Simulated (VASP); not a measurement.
# RbCuF3 (Pm-3m) in VASP: a series of runs

One crystal, RbCuF3, is run at these levels: PBEsol; tasks: single point.

Everything below comes from runs of VASP 6.6.1. Logs are shortened: lines on timing, memory, paths and dates and some standing lists are left out, and cuts for length are marked.

## Step 1: The crystal as given

The structure is cubic, space group Pm-3m (No. 221). Conventional cell: a = 4.169 Å, b = 4.169 Å, c = 4.169 Å, α = 90.00°, β = 90.00°, γ = 90.00°. Around Rb (site symmetry m-3m) lie 12 F at 2.95 Å. Around Cu (site symmetry m-3m) lie 6 F at 2.08 Å. Around F (site symmetry 4/mmm) lie 2 Cu at 2.08 Å.

The cell comes from a database or a generator and needn't be the stable form of this composition.

## Step 2: Single point, PBEsol

The input, INCAR:

```
SYSTEM = RbCuF3
  PREC = Accurate
  ENCUT = 520
  EDIFF = 1E-7
  ISMEAR = -1
  SIGMA = 0.1
  LREAL = .False.
  LASPH = .True.
  NELM = 100
  ALGO = Normal
  ISIF = 2
  LWAVE = .False.
  LCHARG = .True.
  GGA = PS
  LELF = .True.
  LVHAR = .True.
  NBANDS = 28
```

The input, KPOINTS:

```
Automatic mesh
0
Gamma
  6 6 6
  0 0 0
```

The input, POSCAR:

```
RbCuF3
1.0
    4.1693020935      0.0000000000      0.0000000000
    0.0000000000      4.1693020935      0.0000000000
    0.0000000000      0.0000000000      4.1693020935
Rb Cu F
1 1 3
Direct
    0.5000000000      0.5000000000      0.5000000000
    0.0000000000      0.0000000000      0.0000000000
    0.5000000000      0.0000000000      0.0000000000
    0.0000000000      0.0000000000      0.5000000000
    0.0000000000      0.5000000000      0.0000000000
```

Potentials or basis: VASP PAW PBE potentials, release 64 (Rb_sv, Cu, F).

Run with:

```bash
cat potpaw_PBE.64/Rb_sv/POTCAR potpaw_PBE.64/Cu/POTCAR potpaw_PBE.64/F/POTCAR > POTCAR
mpirun -np 1 vasp_std > vasp.out
```

OUTCAR:

```text
SYSTEM = RbCuF3
   PREC = Accurate
   ENCUT = 520
   EDIFF = 1E-7
   ISMEAR = -1
   LREAL = .False.
   LASPH = .True.
   NELM = 100
   ISIF = 2
   GGA = PS

 ion  position               nearest neighbor table
   1  0.500  0.500  0.500-   3 2.95   4 2.95   5 2.95   3 2.95   5 2.95   3 2.95   4 2.95   3 2.95
                             4 2.95   5 2.95   5 2.95   4 2.95   2 3.61   2 3.61   2 3.61   2 3.61
   2  0.000  0.000  0.000-   3 2.08   4 2.08   5 2.08   4 2.08   5 2.08   3 2.08   1 3.61   1 3.61
                             1 3.61   1 3.61   1 3.61   1 3.61   1 3.61   1 3.61
   3  0.500  0.000  0.000-   2 2.08   2 2.08   1 2.95   1 2.95   1 2.95   1 2.95
   4  0.000  0.000  0.500-   2 2.08   2 2.08   1 2.95   1 2.95   1 2.95   1 2.95
   5  0.000  0.500  0.000-   2 2.08   2 2.08   1 2.95   1 2.95   1 2.95   1 2.95

  LATTYP: Found a simple cubic cell.
 ALAT       =     4.1693020935

  Lattice vectors:

 A1 = (   4.1693020935,   0.0000000000,   0.0000000000)
 A2 = (   0.0000000000,   4.1693020935,   0.0000000000)
 A3 = (   0.0000000000,   0.0000000000,   4.1693020935)

Analysis of symmetry for initial positions (statically):
=====================================================================
 Subroutine PRICEL returns:
 Original cell was already a primitive cell.

 Routine SETGRP: Setting up the symmetry group for a
 simple cubic supercell.

 Subroutine GETGRP returns: Found 48 space group operations
 (whereof 48 operations were pure point group operations)
 out of a pool of 48 trial point group operations.

The static configuration has the point symmetry O_h .

Analysis of symmetry for dynamics (positions and initial velocities):
=====================================================================
 Subroutine PRICEL returns:
 Original cell was already a primitive cell.

 Routine SETGRP: Setting up the symmetry group for a
 simple cubic supercell.

 Subroutine GETGRP returns: Found 48 space group operations
 (whereof 48 operations were pure point group operations)
 out of a pool of 48 trial point group operations.

The dynamic configuration has the point symmetry O_h .

 Subroutine INISYM returns: Found 48 space group operations
 (whereof 48 operations are pure point group operations),
 and found     1 'primitive' translations

----------------------------------------------------------------------------------------

                                     Primitive cell

  volume of cell :      72.4753

  direct lattice vectors                    reciprocal lattice vectors
     4.169302093  0.000000000  0.000000000     0.239848295  0.000000000  0.000000000
     0.000000000  4.169302093  0.000000000     0.000000000  0.239848295  0.000000000
     0.000000000  0.000000000  4.169302093     0.000000000  0.000000000  0.239848295

  length of vectors
     4.169302093  4.169302093  4.169302093     0.239848295  0.239848295  0.239848295

  position of ions in fractional coordinates (direct lattice)
     0.500000000  0.500000000  0.500000000
     0.000000000  0.000000000  0.000000000
     0.500000000  0.000000000  0.000000000
     0.000000000  0.000000000  0.500000000
     0.000000000  0.500000000  0.000000000

  ion indices of the primitive-cell ions
   primitive index   ion index
                 1           1
                 2           2
                 3           3
                 4           4
                 5           5

----------------------------------------------------------------------------------------

 KPOINTS: Automatic mesh

Automatic generation of k-mesh.
 Grid dimensions read from file:
 generate k-points for:    6    6    6

 Generating k-lattice:

  Cartesian coordinates                     Fractional coordinates (reciprocal lattice)
     0.039974716  0.000000000  0.000000000     0.166666667  0.000000000  0.000000000
     0.000000000  0.039974716  0.000000000     0.000000000  0.166666667  0.000000000
     0.000000000  0.000000000  0.039974716     0.000000000  0.000000000  0.166666667

  Length of vectors
     0.039974716  0.039974716  0.039974716

  Shift w.r.t. Gamma in fractional coordinates (k-lattice)
     0.000000000  0.000000000  0.000000000

 Subroutine IBZKPT returns following result:
 ===========================================

 Found     20 irreducible k-points:

 Following reciprocal coordinates:
            Coordinates               Weight
  0.000000  0.000000  0.000000      1.000000
  0.166667  0.000000  0.000000      6.000000
  0.333333  0.000000  0.000000      6.000000
  0.500000  0.000000  0.000000      3.000000
  0.166667  0.166667  0.000000     12.000000
  0.333333  0.166667  0.000000     24.000000
[... 12 lines left out ...]
  0.500000  0.500000  0.333333      6.000000
  0.500000  0.500000  0.500000      1.000000
   k-points           NKPTS =     20   k-points in BZ     NKDIM =     20   number of bands    NBANDS=     28
   number of dos      NEDOS =    301   number of ions     NIONS =      5
   total plane-waves  NPLWV =  32768
   dimension x,y,z NGX =    32 NGY =   32 NGZ =   32
   dimension x,y,z NGXF=    64 NGYF=   64 NGZF=   64
   ions per type =               1   1   3
   NGX,Y,Z   is equivalent  to a cutoff of  12.76, 12.76, 12.76 a.u.
   NGXF,Y,Z  is equivalent  to a cutoff of  25.52, 25.52, 25.52 a.u.
 SYSTEM =  RbCuF3
   PREC   = accura    normal or accurate (medium, high low for compatibility)
   ISTART =      0    job   : 0-new  1-cont  2-samecut
   ICHARG =      2    charge: 1-file 2-atom 10-const
   ISPIN  =      1    spin polarized calculation?
   LNONCOLLINEAR =      F non collinear calculations
   LSORBIT =      F    spin-orbit coupling
   LASPH  =      T    aspherical Exc in radial PAW
   ENCUT  =  520.0 eV  38.22 Ry    6.18 a.u.   7.75  7.75  7.75*2*pi/ulx,y,z
   NELM   =    100;   NELMIN=  2; NELMDL= -5     # of ELM steps
   EDIFF  = 0.1E-06   stopping-criterion for ELM
   LREAL  =      F    real-space projection
   EDIFFG = 0.1E-05   stopping-criterion for IOM
   NSW    =      0    number of steps for IOM
   IBRION =     -1    ionic relax: 0-MD 1-quasi-New 2-CG
   NFREE  =      0    steps in history (QN), initial steepest desc. (CG)
   ISIF   =      2    stress and relaxation
   ISYM   =      2    0-nonsym 1-usesym 2-fastsym
   POTIM  = 0.5000    time-step for ionic-motion
   TEBEG  =    0.0;   TEEND  =   0.0 temperature during run
   PSTRESS=    0.0 pullay stress
   NELECT =      41.0000    total number of electrons
   NUPDOWN=      -1.0000    fix difference up-down
   EMIN   =  10.00;   EMAX   =-10.00  energy-range for DOS
   EFERMI =   0.00;   METHOD = LEGACY
   ISMEAR =    -1;   SIGMA  =   0.10  broadening in eV -4-tet -1-fermi 0-gaus
   EFERMI_NEDOS =   21; number of points for ismear=-14 and -15
   IALGO  =     38    algorithm
   IMIX   =      4    mixing-type and parameters
     AMIX     =   0.40;   BMIX     =  1.00
     AMIX_MAG =   1.60;   BMIX_MAG =  1.00
  volume/ion in A,a.u.               =      14.50        97.82
  Fermi-wavevector in a.u.,A,eV,Ry     =   1.353961  2.558615 24.942334  1.833210
  Thomas-Fermi vector in A             =   2.481172
   LORBIT       =      0    0 simple, 1 ext, 2 COOP (PROOUT), +10 PAW based schemes
   GGA     = PS    functional components
   LHFCALC =     F    Hartree Fock is set to
   AEXX    =    0.0000 exact exchange contribution
   IVDW    =     0    specifies the selected vdW correction
   LEPSILON=     F    determine dielectric tensor
   LRPA    =     F    only Hartree local field effects (RPA)
 non-spin polarized calculation
  energy-cutoff  :      520.00
  volume of cell :       72.48
 maximum number of plane-waves:      1980
 NGX is ok and might be reduce to    32
   NGX = 15   NGY = 15   NGZ = 15

 number of electron      41.0000002 magnetization

 Free energy of the ion-electron system (eV)
  ---------------------------------------------------
  ext. energy  EPLUGINS =         0.00000000
  ---------------------------------------------------
  free energy    TOTEN  =       -21.49208651 eV

  energy without entropy =      -21.42655235  energy(sigma->0) =      -21.45931943

 E-fermi :   0.3122     XC(G=0): -10.0003

 val. band max:        0.1412477996   @ k =   0.5000   0.1667   0.1667
 cond. band min:       0.3343849891   @ k =   0.5000   0.3333   0.3333
 fundamental gap:      0.1931371894
 Fermi energy:         0.3121558737

 k-point     1 :       0.0000    0.0000    0.0000
  band No.  band energies     occupation
      1     -23.7623      2.00000
      2     -21.5130      2.00000
      3     -21.1068      2.00000
      4     -21.1068      2.00000
      5      -7.8959      2.00000
      6      -7.8959      2.00000
[... 20 lines left out ...]
     27      10.9668      0.00000
     28      10.9668      0.00000

 k-point     2 :       0.1667    0.0000    0.0000
  band No.  band energies     occupation
      1     -23.7433      2.00000
      2     -21.5034      2.00000
      3     -21.1305      2.00000
      4     -21.1059      2.00000
      5      -7.8941      2.00000
      6      -7.8642      2.00000
[... 20 lines left out ...]
     27      10.8783      0.00000
     28      11.0573      0.00000

 k-point     3 :       0.3333    0.0000    0.0000
  band No.  band energies     occupation
      1     -23.7042      2.00000
      2     -21.4851      2.00000
      3     -21.1764      2.00000
      4     -21.1033      2.00000
      5      -7.8893      2.00000
      6      -7.7982      2.00000
[... 20 lines left out ...]
     27      10.7398      0.00000
     28      11.2614      0.00000

 k-point     4 :       0.5000    0.0000    0.0000
  band No.  band energies     occupation
      1     -23.6841      2.00000
      2     -21.4766      2.00000
      3     -21.1992      2.00000
      4     -21.1020      2.00000
      5      -7.8864      2.00000
      6      -7.7639      2.00000
[... 454 lines left out ...]
     27      11.1909      0.00000
     28      12.5567      0.00000

 k-point    19 :       0.5000    0.5000    0.3333
  band No.  band energies     occupation
      1     -23.6243      2.00000
      2     -21.2414      2.00000
      3     -21.2305      2.00000
      4     -21.2305      2.00000
      5      -8.1901      2.00000
      6      -8.1901      2.00000
[... 20 lines left out ...]
     27      12.7359      0.00000
     28      12.9803      0.00000

 k-point    20 :       0.5000    0.5000    0.5000
  band No.  band energies     occupation
      1     -23.6192      2.00000
      2     -21.2271      2.00000
      3     -21.2271      2.00000
      4     -21.2271      2.00000
      5      -8.2404      2.00000
      6      -8.2404      2.00000
[... 20 lines left out ...]
     27      13.0971      0.00000
     28      13.1005      0.00000

------------------------ aborting loop because EDIFF is reached ----------------------------------------

  FORCE on cell =-STRESS in cart. coord.  units (eV):
  Direction    XX          YY          ZZ          XY          YZ          ZX
  --------------------------------------------------------------------------------------
  -------------------------------------------------------------------------------------
  Total       -2.4701774     -2.4701774     -2.4701774     -0.0000000      0.0000000      0.0000000
  in kB      -54.6070392    -54.6070392    -54.6070392     -0.0000000      0.0000000      0.0000000
  external PRESSURE =     -54.6070392 kB  Pullay stress =       0.0000000 kB

 VOLUME and BASIS-vectors are now :
 -----------------------------------------------------------------------------
  energy-cutoff  :      520.00
  volume of cell :       72.48
      direct lattice vectors                 reciprocal lattice vectors
     4.169302093  0.000000000  0.000000000     0.239848295  0.000000000  0.000000000
     0.000000000  4.169302093  0.000000000     0.000000000  0.239848295  0.000000000
     0.000000000  0.000000000  4.169302093     0.000000000  0.000000000  0.239848295

 POSITION                                       TOTAL-FORCE (eV/Angst)
 -----------------------------------------------------------------------------------
      2.08465      2.08465      2.08465         0.000000      0.000000      0.000000
      0.00000      0.00000      0.00000         0.000000      0.000000      0.000000
      2.08465      0.00000      0.00000         0.000000      0.000000      0.000000
      0.00000      0.00000      2.08465         0.000000      0.000000      0.000000
      0.00000      2.08465      0.00000         0.000000      0.000000      0.000000
 -----------------------------------------------------------------------------------
    total drift:                                0.000000      0.000000     -0.000000

  FREE ENERGIE OF THE ION-ELECTRON SYSTEM (eV)
  ---------------------------------------------------
  free  energy   TOTEN  =       -21.4920865111 eV

  energy  without entropy=      -21.4265523536  energy(sigma->0) =      -21.45931943
```

It took 1.8 min on 1 thread of AMD EPYC, shared host; peak memory 0.16 GiB.

What came out:

```yaml
Free_energy: -21.4921 eV
Pressure: -5.5 GPa
Band_gap_on_the_k_mesh: none (metal or under the smearing width)
```

Caveat: the PAW data sets were made with another functional, which shifts forces and pressure a little; an odd number of electrons without spin polarisation forces a metal; a magnetic or distorted state may lie lower; the run has no spin polarisation; semilocal functionals often make such compounds metallic where correlation or magnetic order opens a gap, which also shifts bond lengths.

## Step 3: Single point, PBEsol

This run uses another cell than the first one, of 12.81 Å³/atom, 0.884 times its volume.

The input, INCAR:

```
SYSTEM = RbCuF3
  ALGO = Normal
  EDIFF = 1E-6
  ENCUT = 520
  GGA = PS
  ISIF = 2
  ISMEAR = -1
  LASPH = .True.
  LCHARG = .False.
  LREAL = .False.
  LWAVE = .False.
  NBANDS = 28
  NELM = 60
  PREC = Accurate
  SIGMA = 0.1
```

The input, KPOINTS:

```
k-points
0
Gamma
  6 6 6
  0 0 0
```

POSCAR: that of step 2 with these lines changed.

```diff
@@ -2,5 +2,5 @@
 1.0
-    4.1693020935      0.0000000000      0.0000000000
-    0.0000000000      4.1693020935      0.0000000000
-    0.0000000000      0.0000000000      4.1693020935
+    4.0009987048      0.0000000000      0.0000000000
+    0.0000000000      4.0009987048      0.0000000000
+    0.0000000000      0.0000000000      4.0009987048
 Rb Cu F
```

Potentials or basis: VASP PAW PBE potentials, release 64 (Rb_sv, Cu, F).

Run with:

```bash
cat potpaw_PBE.64/Rb_sv/POTCAR potpaw_PBE.64/Cu/POTCAR potpaw_PBE.64/F/POTCAR > POTCAR
mpirun -np 1 vasp_std > vasp.out
```

It took 73 s on 1 thread of AMD EPYC, shared host; peak memory 0.15 GiB.

The run converged. Its results:

```yaml
Free_energy: -21.5429 eV
Pressure: 4.0 GPa
Band_gap_on_the_k_mesh: none (metal or under the smearing width)
```

Levels at points of the mesh, in eV from the Fermi level:
| k point | band 17 | band 18 | band 19 | band 20 | band 21 | band 22 | band 23 | band 24 |
| --- | --- | --- | --- | --- | --- | --- | --- | --- |
| (0.00, 0.00, 0.00) | -2.02 | -2.02 | -2.02 | -1.65 | -1.65 | 3.75 | 7.22 | 7.22 |
| (0.50, 0.00, 0.00) | -2.01 | -1.65 | -1.35 | -1.35 | -0.61 | 6.81 | 7.59 | 8.41 |
| (0.50, 0.50, 0.00) | -1.37 | -1.37 | -1.26 | -1.18 | 0.58 | 7.54 | 9.27 | 10.20 |
| (0.50, 0.50, 0.50) | -1.10 | -1.10 | -1.10 | 0.58 | 0.58 | 7.36 | 7.36 | 7.36 |

Caveat: the PAW data sets were made with another functional, which shifts forces and pressure a little; an odd number of electrons without spin polarisation forces a metal; a magnetic or distorted state may lie lower; the run has no spin polarisation; semilocal functionals often make such compounds metallic where correlation or magnetic order opens a gap, which also shifts bond lengths. With open d or f shells a metallic result of PBEsol can be an artefact of self-interaction; +U or a hybrid may open a gap.

(Part 1 of 2 ends here.)
